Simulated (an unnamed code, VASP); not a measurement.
## Be (Beryllium): VASP beside the unnamed code

Wanted: the spread between two codes on one cell, functional and k mesh. The cell is taken from a series of runs on this material, whose earlier steps may have relaxed, scaled, displaced or heated it; both programs get it as it stands.

Calculated with the unnamed code; plane waves, with VASP 6.6.1 beside it; PBEsol.

### Step 1. The starting structure

Symmetry: P6_3/mmc, No. 194, hexagonal system. The conventional cell has a = 2.255 Å, b = 2.255 Å, c = 3.659 Å, α = 90.00°, β = 90.00°, γ = 120.00°. Be has 12 Be at 2.25 to 2.26 Å nearest.

### Step 2. The unnamed code: zone-centre phonons, PBEsol, pair 1

The unnamed code runs on its PAW soft_1 files.

Second derivatives magnify differences that forces hide, and they need a tight electronic threshold.

Contents of input.yaml:

```yaml
crystal:
  lattice:
    - [2.2550920568, 0.0, 0.0]
    - [-1.1275460284, 1.952967009, 0.0]
    - [0.0, 0.0, 3.6592332212]
  atoms:
    - { symbol: Be, position: [0.3333333333, 0.6666666667, 0.25] }
    - { symbol: Be, position: [0.6666666667, 0.3333333333, 0.75] }
kpoints:
  mp_grid: { grid: [24, 24, 12] }
hamiltonian:
  xc: pbesol
  pseudopotentials: { kind: paw, paw: { folder: soft_1 }, xc_functional: pbe }
scf:
  occupations: { method: methfessel_paxton, width: 0.2 }
output:
  eigenvalues: true
phonons:
  method: dfpt
```

Started as:

```console
$ dft run input.yaml --threads 4 --pin off --max-ram 10240MiB --backend cpu --events-out ev --progress --plain --runs-dir out
```

Numbers of over 12 decimals in the logs are rounded to 6 here.

The log of the run:

```text
zone centre: on kpoints.mp_grid the ground state, and the responses unless they are solved on pairs of k-points, stand on 1099 of the mesh's 6912 k-points, reduced under 4 symmetry operations, with k and −k counted as one. Each operation leaves every solved displacement unchanged or reverses it
Engine: dft, aarch64-unknown-linux-gnu
Pseudopotentials: kind: paw
Pseudopotential: Be, paw, valence charge 2, recommended cutoff 420 eV (normal), soft_1/Be.paw
Functional definition: PBEsol
  exchange = pbesol_x
  correlation = pbesol_c
Crystal: 2 atoms, lattice volume = 16.116 Å³
Basis set: ecut = 420 eV, 313 PW (Γ), exchange–correlation on 32×32×60 points (8 copies of the dense FFT grid, shifted against one another)
Bands: 6, of which v1, the nominal top of the filled ones, is band 2 counted from 1 (1 counted from 0)
Symmetry: 24 space group operations
k-points: 1099 of 6912 (irreducible under 4 space group operations, time reversal used)
Non-local potential: Be, projectors of the file, l = 0: 2, l = 1: 2, l = 2: 1
PAW form: soft (Blöchl's): semilocal exchange-correlation on the pseudo side does not see the compensation charge
PAW frozen core: Be, regenerated for the run's functional, and the local potential with it (the file was generated under x = pbe(κ = 0.804, μ = 0.219515), c = pbe(β = 0.066725))
PAW one-centre angular grid: Be, 110 points (default); XC on 64 Gauss nodes
Initial density: superposition of atomic densities (chi_scale 0.1, normalization cell)
Initial wavefunctions: pseudopotential atomic-orbital guess
Functional: x = pbesol(κ = 0.804, μ = 0.123457), c = pbesol(β = 0.046)
SCF iter   1: F=—  HF=-180.698807 eV  |F-HF|=—  |Δ(HF+E_count)|=         —  Δρ=1.31e-2  dr2=1.92e-2  ethr=3.10e-3  ⟨swp⟩=4.5  Hψ=53692  notcnv=0
preconditioner: auto → none  [metal: Δε(μ)=0.016 eV  Ē_g=12.761 eV  σ=0.200 eV  W_gap=0.07  n_scr=2 (ndim 8)  ℏωp=18.5 eV  f_vac=0.000  D(μ)=0.24/eV (n_scr^D=0)  sad-step TF]
SCF iter   2: F=—  HF=-180.686329 eV  |F-HF|=—  |Δ(HF+E_count)|=   1.25e-2  S|Δr|=    0.00e0  Δρ=7.91e-3  dr2=7.26e-3  ethr=4.79e-4  ⟨swp⟩=1.0  Hψ=15386  notcnv=0
SCF iter   3: F=—  HF=-180.682899 eV  |F-HF|=—  |Δ(HF+E_count)|=   3.43e-3  S|Δr|=    0.00e0  Δρ=4.24e-4  dr2=2.37e-5  ethr=1.81e-4  ⟨swp⟩=1.0  Hψ=6594  notcnv=0
SCF iter   4: F=—  HF=-180.682888 eV  |F-HF|=—  |Δ(HF+E_count)|=   1.12e-5  S|Δr|=    0.00e0  Δρ=2.69e-5  dr2=7.77e-8  ethr=5.93e-7  ⟨swp⟩=1.0  Hψ=6598  notcnv=0
SCF iter   5: F=—  HF=-180.682888 eV  |F-HF|=—  |Δ(HF+E_count)|=   7.10e-9  S|Δr|=    0.00e0  Δρ=5.06e-6  dr2=2.74e-9  ethr=1.94e-9  ⟨swp⟩=1.9  Hψ=8127  notcnv=0
SCF iter   6: F=-180.682888 eV  HF=-180.682888 eV  |F-HF|=9.09e-13  |Δ(HF+E_count)|=   1.20e-9  S|Δr|=    0.00e0  Δρ=1.72e-7  dr2=3.68e-12  ethr=1.00e-12  ⟨swp⟩=3.9  Hψ=23155  notcnv=0
SCF 1 converged in 6 iterations: F = -180.682888 eV  dr2 = 3.68e-12
  greatest PAW one-centre occupation: 0.351 electrons in one spin orbital (limit 2), on the Be atom at site 1 (counted from 0), in its partial waves of l = 0
DFPT response loops at Γ: preconditioner auto → Kerker (q_TF=auto, 2.163 Å⁻¹) (partly filled bands, converged f_vac=0.000); β = 1.00, the filter's whole step (`scf.mixing.beta` (0.50) is not read by the response loops under this deck's `scf.mixing.preconditioner`; to damp them name `kerker` or `kerker_dos`, under which they read `scf.mixing.beta`, and type it under 1.00, their step now; both keys bind the ground state too); Broyden in place of MSR1
SCF converged after 6 iterations
Stability not checked: this state was not tested for a lower state beside it, because cold or Methfessel-Paxton smearing, or corrected tetrahedra, fill the levels in a way that the test cannot read (fill_not_monotonic; see scf.lower_state_search)
Free energy (F): -180.682888 eV
Harris-Foulkes:  -180.682888 eV  (|F-HF|=9.09e-13)
Internal energy: -180.682168 eV  (E = F + TS)
E sigma→0 (E₀):  -180.682708 eV
Entropy (-TS):   -0.000719 eV (-0.360 meV/atom)
Fermi energy:    8.005069 eV
--- Per-component energies (eV) ---
  E_band       = 11.710619
  E_kinetic    = 42.251633
  E_local      = 6.219570  (includes V_loc(G=0)·N_el)
  E_nonlocal   = 7.416139
  E_hartree    = 0.068671
  E_xc         = -40.442672
  E_vxc        = -41.385785  (∫ρ·V_xc dr)
  E_paw        = -113.237632  (= ΣΔE_a)
  E_vpaw       = -2.928278  (= ΣTr[D̂ρ^β])
  E_aug_tail   = -0.000001  (compensation charges beyond the density's cutoff)
  E_ewald      = -82.976939
  E_core_change = 0.019063  (= ΣΔE_core)
  E_smearing   = -0.000719  (= −TS)
  E_closure    = 0.000000  (closes the sum)
  Σ components = -180.682888   (vs F -180.682888, Δ=0.00e0)
--- Band table (eV; the first three rows and the last of 1099) ---
  k-point 0: bands = ["-3.3063", "3.2720", "8.4803", "24.2794", "24.2794", "26.9266"]
  k-point 1: bands = ["-3.2490", "2.9264", "8.9585", "24.3295", "24.3295", "26.9049"]
  k-point 2: bands = ["-3.0769", "2.1362", "10.1450", "24.4774", "24.4774", "25.9500"]
  k-point 1098: bands = ["4.0980", "4.0980", "11.6024", "11.6024", "15.4713", "15.4713"]
--- Phonons (Γ-DFPT): 2 representative perturbations + reference, on 1099 of 6912 k-points (Σ response iterations 6) ---
  k mesh reduced under 4 symmetry operations, with k and −k counted as one. Each operation leaves every solved displacement unchanged or reverses it
  ASR residual: 1.175e-5 → 0.000e0 eV/Å²; symmetrization residual: 5.329e-15 eV/Å²
  ASR residual per site (eV/Å²): 1.18e-5 1.18e-5
  Γ frequencies (cm⁻¹): 0.00 0.00 0.00 439.94 439.94 636.72
  non-analytic LO–TO correction: not included (Born effective charges unavailable; polar crystals: no LO–TO splitting at Γ)
```

The job ended after 6.5 s (4 threads of Arm Neoverse V1, shared host; peak memory 0.59 GiB).

### Step 3. VASP: zone-centre phonons, PBEsol, pair 1

The same cell, functional, mesh and smearing now go to VASP, with its own data sets.

Lines of VASP's logs that name or quote its potential files are left out.

Contents of INCAR:

```
SYSTEM = Be
PREC = Accurate
ENCUT = 600
EDIFF = 1E-08
NELM = 120
ISMEAR = 1
SIGMA = 0.2
LREAL = .FALSE.
ALGO = Normal
GGA = PS
NBANDS = 8
LORBIT = 11
LWAVE = .FALSE.
LCHARG = .FALSE.
ISIF = 2
IBRION = 8
LASPH = .TRUE.
GGA_COMPAT = .FALSE.
KPAR = 2
```

Contents of POSCAR:

```
Be
1.0
    2.2550920568      0.0000000000      0.0000000000
   -1.1275460284      1.9529670090      0.0000000000
    0.0000000000      0.0000000000      3.6592332212
Be
2
Direct
    0.3333333334      0.6666666668      0.2500000000
    0.6666666668      0.3333333334      0.7500000000
```

Contents of KPOINTS:

```
Automatic mesh
0
Gamma
24 24 12
0 0 0
```

Potentials, in the order of the species: Be (PBE family, release 64).

Started as:

```console
$ mpirun -np 2 vasp_std
```

The log of the run:

```text
[banner, memory and clock lines left out]
running    2 mpi-ranks, on    1 nodes
 distrk:  each k-point on    1 cores,    2 groups
 distr:  one band on    1 cores,    1 groups

 POSCAR found type information on POSCAR Be
 POSCAR found :  1 types and       2 ions
|                                                                             |
|               ----> ADVICE to this user running VASP <----                  |
|                                                                             |
|     You enforced a specific xc type in the INCAR file but a different       |
|     [... a line on the potential file left out ...]
|     I HOPE YOU KNOW WHAT YOU ARE DOING!                                     |
|                                                                             |

 LDA part: xc-table for (Slater+PW92), standard interpolation
 POSCAR, INCAR and KPOINTS ok, starting setup
 FFT: planning ... GRIDC
 FFT: planning ... GRID_SOFT
 FFT: planning ... GRID
 WAVECAR not read
 entering main loop
       N       E                     dE             d eps       ncg     rms          rms(c)
DAV:   1    -0.320036079926E+01   -0.32004E+01   -0.19277E+03  6856   0.458E+02
DAV:   2    -0.798909602156E+01   -0.47887E+01   -0.46527E+01 11040   0.552E+01
DAV:   3    -0.800963645785E+01   -0.20540E-01   -0.19373E-01  7384   0.304E+00
DAV:   4    -0.800965739230E+01   -0.20934E-04   -0.20932E-04 10016   0.898E-02
DAV:   5    -0.800965739303E+01   -0.72578E-09   -0.14860E-08  7344   0.532E-04    0.121E+00
DAV:   6    -0.798861476244E+01    0.21043E-01   -0.20564E-03  7224   0.516E-01    0.733E-01
DAV:   7    -0.797972033809E+01    0.88944E-02   -0.29073E-03  7560   0.534E-01    0.120E-02
DAV:   8    -0.797971774735E+01    0.25907E-05   -0.89630E-06  7688   0.243E-02    0.532E-03
DAV:   9    -0.797971850872E+01   -0.76138E-06   -0.40529E-07  8728   0.486E-03    0.503E-04
DAV:  10    -0.797971846796E+01    0.40760E-07   -0.73674E-10  7280   0.189E-04    0.142E-04
DAV:  11    -0.797971845044E+01    0.17519E-07   -0.10673E-10  3896   0.895E-05    0.482E-06
DAV:  12    -0.797971844864E+01    0.18002E-08   -0.31213E-12  3432   0.182E-05
   1 F= -.79797184E+01 E0= -.79794789E+01  d E =-.718561E-03
 Linear response reoptimize wavefunctions to high precision
DAV:   1    -0.797971844818E+01    0.46649E-09   -0.14372E-13  4024   0.424E-06
DAV:   2    -0.797971844818E+01    0.00000E+00    0.87043E-15  3472   0.116E-06
 Linear response DOF=           2
 Linear response progress:
  Degree of freedom:   1/  2
       N       E                     dE             d eps       ncg     rms          rms(c)
RMM:   1    -0.655681414304E-02   -0.65568E-02   -0.24818E-03 70950   0.276E-01
RMM:   2    -0.654821091203E-02    0.86032E-05   -0.26412E-05 50712   0.290E-02    0.210E-02
RMM:   3    -0.655102384311E-02   -0.28129E-05   -0.49790E-07 50859   0.447E-03    0.126E-02
RMM:   4    -0.656816555750E-02   -0.17142E-04   -0.98100E-07 51225   0.617E-03    0.259E-04
RMM:   5    -0.656806257802E-02    0.10298E-06   -0.10886E-09 51748   0.285E-04    0.987E-05
RMM:   6    -0.656800466195E-02    0.57916E-07   -0.74806E-11 51758   0.372E-05    0.769E-06
RMM:   7    -0.656799286485E-02    0.11797E-07    0.13267E-10 52627   0.480E-06    0.176E-06
RMM:   8    -0.656799440432E-02   -0.15395E-08   -0.10139E-11 42184   0.703E-07    0.747E-07
 first order change of Fermi-energy   0.19133E-05
 force on displaced ion       1 direction 1 :  -3.214   0.000   0.000
 Linear response progress:
  Degree of freedom:   2/  2
       N       E                     dE             d eps       ncg     rms          rms(c)
RMM:   1    -0.164640863351E-01   -0.16464E-01    0.35327E-02 25141   0.659E-01
RMM:   2    -0.147959374972E-01    0.16681E-02    0.35372E-03 16159   0.908E-02    0.101E-01
RMM:   3    -0.144948320699E-01    0.30111E-03    0.11624E-03 15976   0.893E-02    0.370E-02
RMM:   4    -0.147302759656E-01   -0.23544E-03    0.15997E-04 16324   0.493E-02    0.414E-03
RMM:   5    -0.147596099629E-01   -0.29334E-04   -0.36003E-05 16949   0.378E-03    0.524E-04
RMM:   6    -0.147572754854E-01    0.23345E-05   -0.73537E-06 16702   0.346E-04    0.756E-05
RMM:   7    -0.147564359314E-01    0.83955E-06   -0.14861E-06 17170   0.403E-05    0.171E-05
RMM:   8    -0.147563517739E-01    0.84158E-07   -0.95985E-08 16544   0.147E-05    0.681E-07
RMM:   9    -0.147563442053E-01    0.75686E-08   -0.10343E-08 15857   0.165E-06    0.244E-07
 first order change of Fermi-energy  -0.31731E-06
 force on displaced ion       1 direction 3 :   0.000  -0.000  -6.874
 Linear response finished
```

From OUTCAR (step 3):

```text
ion  position               nearest neighbor table
   1  0.333  0.667  0.250-   2 2.25   2 2.25   2 2.25   2 2.25   2 2.25   2 2.25
   2  0.667  0.333  0.750-   1 2.25   1 2.25   1 2.25   1 2.25   1 2.25   1 2.25

  LATTYP: Found a hexagonal cell.
 ALAT       =     2.2550920568
 C/A-ratio  =     1.6226535898

 Subroutine GETGRP returns: Found 24 space group operations
 (whereof 12 operations were pure point group operations)

The static configuration has the point symmetry D_3d.
 The point group associated with its full space group is D_6h.

 Found    427 irreducible k-points:

   k-points           NKPTS =    427   k-points in BZ     NKDIM =    427   number of bands    NBANDS=      8

   dimension x,y,z NGX =    18 NGY =   18 NGZ =   30
   dimension x,y,z NGXF=    36 NGYF=   36 NGZF=   60

   ENCUT  =  600.0 eV  44.10 Ry    6.64 a.u.   4.50  4.50  7.31*2*pi/ulx,y,z

   NELECT =       4.0000    total number of electrons

 k-points in reciprocal lattice and weights: Automatic mesh
   0.00000000  0.00000000  0.00000000       0.000
   0.04166667  0.00000000  0.00000000       0.001
   0.08333333  0.00000000  0.00000000       0.001
   0.12500000  0.00000000  0.00000000       0.001
   0.16666667  0.00000000  0.00000000       0.001
   0.20833333  0.00000000  0.00000000       0.001
   0.25000000  0.00000000  0.00000000       0.001
   0.29166667  0.00000000  0.00000000       0.001
   0.33333333  0.00000000  0.00000000       0.001
[...]
0.33333333  0.29166667  0.50000000       0.002
   0.33333333  0.33333333  0.50000000       0.000

 average (electrostatic) potential at core
       1 -32.9825       2 -32.9825

  Total        0.0372291      0.0372291     -1.0241624      0.0000000     -0.0000000      0.0000000
  in kB        3.7012062      3.7012062   -101.8193045      0.0000000     -0.0000000      0.0000000
  external PRESSURE =     -31.4722974 kB  Pullay stress =       0.0000000 kB

  energy-cutoff  :      600.00
  volume of cell :       16.12
      direct lattice vectors                 reciprocal lattice vectors
     2.255092057  0.000000000  0.000000000     0.443440877  0.256020710  0.000000000
    -1.127546028  1.952967009  0.000000000     0.000000000  0.512041420  0.000000000
     0.000000000  0.000000000  3.659233221     0.000000000  0.000000000  0.273281297

 POSITION                                       TOTAL-FORCE (eV/Angst)
 -----------------------------------------------------------------------------------
      0.00000      1.30198      0.91481         0.000000     -0.000000      0.000000
      1.12755      0.65099      2.74442        -0.000000      0.000000      0.000000
 -----------------------------------------------------------------------------------
    total drift:                                0.000000      0.000000     -0.000000

 Eigenvectors and eigenvalues of the dynamical matrix
 ----------------------------------------------------

   1 f  =   19.307504 THz   121.312628 2PiTHz  644.029021 cm-1    79.849386 meV
             X         Y         Z           dx          dy          dz
      0.000000  1.301978  0.914808    -0.000000    0.000000   -0.707107
      1.127546  0.650989  2.744425     0.000000    0.000000    0.707107

   2 f  =   13.201655 THz    82.948443 2PiTHz  440.359803 cm-1    54.597633 meV
             X         Y         Z           dx          dy          dz
      0.000000  1.301978  0.914808     0.707107    0.000000   -0.000000
      1.127546  0.650989  2.744425    -0.707107   -0.000000    0.000000

   3 f  =   13.201655 THz    82.948443 2PiTHz  440.359803 cm-1    54.597633 meV
             X         Y         Z           dx          dy          dz
      0.000000  1.301978  0.914808    -0.000000   -0.707107    0.000000
      1.127546  0.650989  2.744425    -0.000000    0.707107    0.000000

   4 f  =    0.000000 THz     0.000001 2PiTHz    0.000004 cm-1     0.000000 meV
             X         Y         Z           dx          dy          dz
      0.000000  1.301978  0.914808     0.707107   -0.000000   -0.000000
      1.127546  0.650989  2.744425     0.707107   -0.000000    0.000000

   5 f  =    0.000000 THz     0.000000 2PiTHz    0.000000 cm-1     0.000000 meV
             X         Y         Z           dx          dy          dz
      0.000000  1.301978  0.914808     0.000000    0.707107    0.000000
      1.127546  0.650989  2.744425     0.000000    0.707107    0.000000

   6 f  =    0.000000 THz     0.000000 2PiTHz    0.000000 cm-1     0.000000 meV
             X         Y         Z           dx          dy          dz
      0.000000  1.301978  0.914808     0.000000    0.000000    0.707107
      1.127546  0.650989  2.744425    -0.000000    0.000000    0.707107

 ELASTIC MODULI CONTR FROM IONIC RELAXATION (kBar)
 Direction    XX          YY          ZZ          XY          YZ          ZX
 --------------------------------------------------------------------------------
 XX        -218.1302    218.1302      0.0000     -0.0000      0.0000     -0.0000
 YY         218.1302   -218.1302     -0.0000      0.0000      0.0000      0.0000
 ZZ           0.0000     -0.0000     -0.0000      0.0000      0.0000      0.0000
 XY          -0.0000      0.0000      0.0000   -218.1302      0.0000     -0.0000
 YZ           0.0000      0.0000      0.0000      0.0000      0.0000      0.0000
 ZX          -0.0000      0.0000      0.0000     -0.0000      0.0000     -0.0000
 --------------------------------------------------------------------------------
```

Energies printed during the response cycles are not total energies of the cell.

### Step 4. Comparison

Known differences besides the potentials themselves: the cutoff is 420 eV in the unnamed code and 600 eV in VASP; the unnamed code makes its cores anew for this functional, VASP keeps those of its PBE data sets. Total energies have different zeros and are not compared.

Both answers:

```csv
quantity,unnamed code,VASP,difference
optical mode 1 to 2 (cm⁻¹),439.9,440.4,-0.10 %
optical mode 3 (cm⁻¹),636.7,644.0,-1.13 %
```

Modes are paired by rising frequency, not by their patterns, so a pair may set unlike modes beside each other; they are those without the splitting of longitudinal modes.

### Step 5. The unnamed code: zone-centre phonons, PBEsol, pair 2

Second derivatives magnify differences that forces hide, and they need a tight electronic threshold. The cell compared in this pair holds 16.28 Å³, against 16.12 Å³ for the pair before.

The cell is taken from a series of runs on this material, whose earlier steps may have relaxed, scaled, displaced or heated it; both programs get it as it stands.

input.yaml: that of step 2 with these lines changed.

```diff
@@ -2,5 +2,5 @@
   lattice:
-    - [2.2550920568, 0.0, 0.0]
-    - [-1.1275460284, 1.952967009, 0.0]
-    - [0.0, 0.0, 3.6592332212]
+    - [2.3019237122, 0.0, 0.0]
+    - [-1.1509618561, 1.9935244124, 0.0]
+    - [0.0, 0.0, 3.5466738688]
   atoms:
```

Started as:

```console
$ dft run input.yaml --threads 4 --pin off --max-ram 10240MiB --backend cpu --events-out ev --progress --plain --runs-dir out
```

The log of the run:

```text
[...]
Crystal: 2 atoms, lattice volume = 16.275 Å³
Basis set: ecut = 420 eV, 311 PW (Γ), exchange–correlation on 32×32×48 points (8 copies of the dense FFT grid, shifted against one another)
Bands: 6, of which v1, the nominal top of the filled ones, is band 2 counted from 1 (1 counted from 0)
Symmetry: 24 space group operations
k-points: 1099 of 6912 (irreducible under 4 space group operations, time reversal used)
[...]
--- Band table (eV; the first three rows and the last of 1099) ---
[...]
ASR residual: 5.831e-5 → 0.000e0 eV/Å²; symmetrization residual: 5.329e-15 eV/Å²
  ASR residual per site (eV/Å²): 5.83e-5 5.83e-5
  Γ frequencies (cm⁻¹): 0.00 0.00 0.00 463.15 463.15 689.31
[...]
[key lines of the parts left out:]
SCF converged after 6 iterations
Free energy (F): -180.686190 eV
Fermi energy:    7.730883 eV
```

It took 6.7 s on 4 threads of Arm Neoverse V1, shared host; peak memory 0.6 GiB.

(Continued in part 2 of 2.)

[Lines on the potential files, build, host, timing and source positions are cut from VASP's logs without a mark.]

[Logs are printed without paths, hosts, clocks, repeated set-up lines and the standing remarks that a program may print on its own settings, such as how far it seeks lower states.]

[Hosts, paths, dates, database ids (printed as entryN), source tags and the programs' standing remarks are cut or masked in the printed files.]

[VASP runs that did not converge can be left out without a line of their own.]
